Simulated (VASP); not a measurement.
# CaPd (Pm-3m) in VASP: further runs, part 2 of 2

VASP 6.6.1.

**4. Vibrations by perturbation theory, PBEsol (volume scaled by 1.015)**

File INCAR:

```
SYSTEM = CaPd
PREC     = Accurate       ! precision mode
ENCUT    = 520            ! plane-wave cutoff, eV
EDIFF    = 1E-8           ! SCF threshold, eV
ISMEAR   = -1             ! smearing method
SIGMA    = 0.05           ! smearing width, eV
LREAL    = .FALSE.        ! projectors in reciprocal space
LASPH    = .TRUE.         ! aspherical terms in the spheres
NELM     = 80             ! most SCF steps
ALGO     = Normal         ! electronic algorithm
ISIF     = 2              ! what is computed and relaxed
LWAVE    = .FALSE.        ! write WAVECAR
LCHARG   = .TRUE.         ! write CHGCAR
GGA      = PS             ! functional
IBRION   = 8              ! ionic algorithm
NSW      = 1              ! ionic steps
```

File KPOINTS:

```
regular mesh
0
G
  10 10 10
  0 0 0
```

File POSCAR:

```
CaPd
1.0
    3.4874283909      0.0000000000      0.0000000000
    0.0000000000      3.4874283909      0.0000000000
    0.0000000000      0.0000000000      3.4874283909
Ca Pd
1 1
Direct
    0.0000000000      0.0000000000      0.0000000000
    0.5000000000      0.5000000000      0.5000000000
```

Potentials or basis: VASP PAW PBE potentials, release 64 (Ca_sv, Pd).

Started as:

```console
> cat potpaw_PBE.64/Ca_sv/POTCAR potpaw_PBE.64/Pd/POTCAR > POTCAR
> mpirun -np 1 vasp_std > vasp.out
```

OUTCAR:

```text
SYSTEM = CaPd
   PREC = Accurate
   ENCUT = 520
   EDIFF = 1E-8
   ISMEAR = -1
   LREAL = .FALSE.
   LASPH = .TRUE.
   NELM = 80
   ISIF = 2
   GGA = PS
   IBRION = 8
   NSW = 1

 ion  position               nearest neighbor table
   1  0.000  0.000  0.000-   2 3.02   2 3.02   2 3.02   2 3.02   2 3.02   2 3.02   2 3.02   2 3.02

   2  0.500  0.500  0.500-   1 3.02   1 3.02   1 3.02   1 3.02   1 3.02   1 3.02   1 3.02   1 3.02

  LATTYP: Found a simple cubic cell.
 ALAT       =     3.4874283909

  Lattice vectors:

[... 663 lines left out ...]
               1X          1Y          1Z          2X          2Y          2Z
  1X    -2.635005    0.000000    0.000000    2.635005   -0.000000    0.000000
  1Y     0.000000   -2.635005   -0.000000   -0.000000    2.635005    0.000000
  1Z     0.000000    0.000000   -2.635005   -0.000000   -0.000000    2.635005
  2X     2.642807   -0.000000   -0.000000   -2.642807    0.000000    0.000000
  2Y    -0.000000    2.642807   -0.000000    0.000000   -2.642807    0.000000
  2Z    -0.000000   -0.000000    2.642807    0.000000    0.000000   -2.642807

 Eigenvectors and eigenvalues of the dynamical matrix
 ----------------------------------------------------

   1 f  =    4.705097 THz    29.562996 2PiTHz  156.945142 cm-1    19.458709 meV
             X         Y         Z           dx          dy          dz
      0.000000  0.000000  0.000000     0.000000   -0.000000   -0.851961
      1.743714  1.743714  1.743714     0.000000    0.000000    0.523605
[... 21 lines left out ...]
   6 f/i=    0.003103 THz     0.019496 2PiTHz    0.103500 cm-1     0.012832 meV
             X         Y         Z           dx          dy          dz
      0.000000  0.000000  0.000000    -0.065011   -0.416348    0.310788
      1.743714  1.743714  1.743714    -0.105780   -0.677444    0.505686

--------------------------------------------------------------------------------------------------------

 ELASTIC MODULI CONTR FROM IONIC RELAXATION (kBar)
 Direction    XX          YY          ZZ          XY          YZ          ZX
 --------------------------------------------------------------------------------
 XX           0.0000      0.0000      0.0000      0.0000      0.0000      0.0000
 YY           0.0000      0.0000      0.0000      0.0000      0.0000      0.0000
 ZZ           0.0000      0.0000      0.0000      0.0000      0.0000      0.0000
 XY           0.0000      0.0000      0.0000      0.0000      0.0000      0.0000
 YZ           0.0000      0.0000      0.0000      0.0000      0.0000      0.0000
 ZX           0.0000      0.0000      0.0000      0.0000      0.0000      0.0000
 --------------------------------------------------------------------------------
```

OSZICAR:

```text
N       E                     dE             d eps       ncg     rms          rms(c)
DAV:   1     0.139537970295E+03    0.13954E+03   -0.10415E+04  1568   0.141E+03
DAV:   2    -0.531149843668E+01   -0.14485E+03   -0.14018E+03  1760   0.330E+02
DAV:   3    -0.951597120817E+01   -0.42045E+01   -0.41590E+01  2450   0.548E+01
DAV:   4    -0.961309410019E+01   -0.97123E-01   -0.97072E-01  1886   0.721E+00
[... 52 lines left out ...]
RMM:  11    -0.259254705651E+00   -0.31466E-06    0.28982E-08  7562   0.180E-04    0.153E-05
RMM:  12    -0.259254993834E+00   -0.28818E-06   -0.67585E-08  7753   0.925E-05    0.349E-06
RMM:  13    -0.259254983111E+00    0.10723E-07   -0.31760E-09  7758   0.512E-05    0.215E-06
RMM:  14    -0.259254974969E+00    0.81423E-08   -0.17347E-08  7390   0.369E-05    0.173E-06
 Linear response finished
```

stdout:

```text
POSCAR found type information on POSCAR CaPd
 POSCAR found :  2 types and       2 ions
 scaLAPACK will be used
 -----------------------------------------------------------------------------
|                                                                             |
|                                                                             |
|     You enforced a specific xc type in the INCAR file but a different       |
|     I HOPE YOU KNOW WHAT YOU ARE DOING!                                     |
|                                                                             |
 -----------------------------------------------------------------------------

 LDA part: xc-table for (Slater+PW92), standard interpolation
 POSCAR, INCAR and KPOINTS ok, starting setup
 FFT: planning ... GRIDC
 FFT: planning ... GRID_SOFT
 FFT: planning ... GRID
 WAVECAR not read
 entering main loop
 Linear response reoptimize wavefunctions to high precision
 Linear response DOF=           2
 Linear response progress:
 first order change of Fermi-energy  -0.46831E-03
 force on displaced ion       1 direction 1 :  -2.635   0.000  -0.000
 Linear response progress:
 first order change of Fermi-energy   0.69580E-03
 force on displaced ion       2 direction 1 :  -2.643  -0.000   0.000
 Linear response finished
```

Wall time 4.9 min (1 thread of Intel Xeon 6975P-C, shared host); peak memory 0.33 GiB.

Results:

```yaml
Highest_phonon_frequency_at_Γ_LO-TO_splitting_left_out: 157 cm⁻¹
```

Phonon frequencies in cm⁻¹ (negative: imaginary):
```
              q point        frequencies
(0.000, 0.000, 0.000)  0 0 0 157 157 157
```

**5. Vibrations by perturbation theory, PBEsol (volume scaled by 1.015)**

File INCAR:

```
ALGO = Normal
EDIFF = 1E-8
ENCUT = 520
GGA = PS
IBRION = 8
ISIF = 2
ISMEAR = -1
LASPH = T
LCHARG = F
LREAL = F
LWAVE = F
NELM = 60
NSW = 1
PREC = Accurate
SIGMA = 0.05
```

File KPOINTS:

```
k-points
0
Gamma
  10 10 10
```

POSCAR is that of step 4.

Potentials or basis: VASP PAW PBE potentials, release 64 (Ca_sv, Pd).

Started as:

```console
> cat potpaw_PBE.64/Ca_sv/POTCAR potpaw_PBE.64/Pd/POTCAR > POTCAR
> mpirun -np 1 vasp_std > vasp.out
```

OUTCAR:

```text
EDIFF = 1E-8
   ENCUT = 520
   GGA = PS
   IBRION = 8
   ISIF = 2
   ISMEAR = -1
   LASPH = T
   LREAL = F
   NELM = 60
   NSW = 1
   PREC = Accurate

 ion  position               nearest neighbor table
   1  0.000  0.000  0.000-   2 3.02   2 3.02   2 3.02   2 3.02   2 3.02   2 3.02   2 3.02   2 3.02

   2  0.500  0.500  0.500-   1 3.02   1 3.02   1 3.02   1 3.02   1 3.02   1 3.02   1 3.02   1 3.02

  LATTYP: Found a simple cubic cell.
 ALAT       =     3.4874283909

  Lattice vectors:

 A1 = (   3.4874283909,   0.0000000000,   0.0000000000)
 A2 = (   0.0000000000,   3.4874283909,   0.0000000000)
 A3 = (   0.0000000000,   0.0000000000,   3.4874283909)

Analysis of symmetry for initial positions (statically):
=====================================================================
 Subroutine PRICEL returns:
 Original cell was already a primitive cell.

 Routine SETGRP: Setting up the symmetry group for a
 simple cubic supercell.

 Subroutine GETGRP returns: Found 48 space group operations
[... 9 lines left out ...]

 Routine SETGRP: Setting up the symmetry group for a
 simple cubic supercell.

 Subroutine GETGRP returns: Found 48 space group operations
[... 11 lines left out ...]
                                     Primitive cell

  volume of cell :      42.4147

  direct lattice vectors                    reciprocal lattice vectors
     3.487428391  0.000000000  0.000000000     0.286744239  0.000000000  0.000000000
     0.000000000  3.487428391  0.000000000     0.000000000  0.286744239  0.000000000
     0.000000000  0.000000000  3.487428391     0.000000000  0.000000000  0.286744239

  length of vectors
     3.487428391  3.487428391  3.487428391     0.286744239  0.286744239  0.286744239
[... 571 lines left out ...]
 -----------------------------------------------------------------------------------
    total drift:                                0.000000      0.000000      0.000000

  FREE ENERGIE OF THE ION-ELECTRON SYSTEM (eV)
  ---------------------------------------------------
  free  energy   TOTEN  =        -9.3182940566 eV

  energy  without entropy=       -9.3111875352  energy(sigma->0) =       -9.31474080

[... ionic steps 2 to 3 ...]

--------------------------------------- Ionic step        4  -------------------------------------------

------------------------ aborting loop because EDIFF is reached ----------------------------------------

[... ionic steps 5 to 6 ...]

--------------------------------------- Ionic step        7  -------------------------------------------

 Free energy of the ion-electron system (eV)
  ---------------------------------------------------
  ---------------------------------------------------
  free energy    TOTEN  =        -0.25925497 eV

  energy without entropy =       -0.25925497

------------------------ aborting loop because EDIFF is reached ----------------------------------------

 INTERNAL STRAIN TENSOR  FOR ION    2  DIRECTION 1   (eV/Angst):
 -----------------------------------------------------------------------------
     0.01671 -0.00000  0.00000
     0.00000 -0.00372 -0.00000
    -0.00000 -0.00000 -0.00372

 INTERNAL STRAIN TENSOR FOR ION    2 for displacements in x,y,z  (eV/Angst):
          X           Y           Z          XY          YZ          ZX
  --------------------------------------------------------------------------------
  x     0.00000     0.00000     0.00000     0.00000     0.00000     0.00000
  y     0.00000     0.00000     0.00000     0.00000     0.00000     0.00000
  z     0.00000     0.00000     0.00000     0.00000     0.00000     0.00000

 SECOND DERIVATIVES (NOT SYMMETRIZED)
 ------------------------------------
               1X          1Y          1Z          2X          2Y          2Z
  1X    -2.635005    0.000000    0.000000    2.635005   -0.000000    0.000000
  1Y     0.000000   -2.635005   -0.000000   -0.000000    2.635005    0.000000
  1Z     0.000000    0.000000   -2.635005   -0.000000   -0.000000    2.635005
  2X     2.642807   -0.000000   -0.000000   -2.642807    0.000000    0.000000
  2Y    -0.000000    2.642807   -0.000000    0.000000   -2.642807    0.000000
  2Z    -0.000000   -0.000000    2.642807    0.000000    0.000000   -2.642807

 Eigenvectors and eigenvalues of the dynamical matrix
 ----------------------------------------------------

   1 f  =    4.705097 THz    29.562996 2PiTHz  156.945142 cm-1    19.458709 meV
             X         Y         Z           dx          dy          dz
      0.000000  0.000000  0.000000     0.000000   -0.000000   -0.851961
      1.743714  1.743714  1.743714     0.000000    0.000000    0.523605
[... 21 lines left out ...]
   6 f/i=    0.003103 THz     0.019496 2PiTHz    0.103500 cm-1     0.012832 meV
             X         Y         Z           dx          dy          dz
      0.000000  0.000000  0.000000    -0.065011   -0.416348    0.310788
      1.743714  1.743714  1.743714    -0.105780   -0.677444    0.505686

--------------------------------------------------------------------------------------------------------

 ELASTIC MODULI CONTR FROM IONIC RELAXATION (kBar)
 Direction    XX          YY          ZZ          XY          YZ          ZX
 --------------------------------------------------------------------------------
 XX           0.0000      0.0000      0.0000      0.0000      0.0000      0.0000
 YY           0.0000      0.0000      0.0000      0.0000      0.0000      0.0000
 ZZ           0.0000      0.0000      0.0000      0.0000      0.0000      0.0000
 XY           0.0000      0.0000      0.0000      0.0000      0.0000      0.0000
 YZ           0.0000      0.0000      0.0000      0.0000      0.0000      0.0000
 ZX           0.0000      0.0000      0.0000      0.0000      0.0000      0.0000
 --------------------------------------------------------------------------------
```

It took 4.4 min on 1 thread of Intel Xeon 6975P-C, shared host; peak memory 0.33 GiB.

What came out:

```yaml
Highest_phonon_frequency_at_Γ_LO-TO_splitting_left_out: 157 cm⁻¹
```

Phonon frequencies in cm⁻¹ (negative: imaginary):
```csv
q point,frequencies
"(0.000, 0.000, 0.000)",0 0 0 157 157 157
```
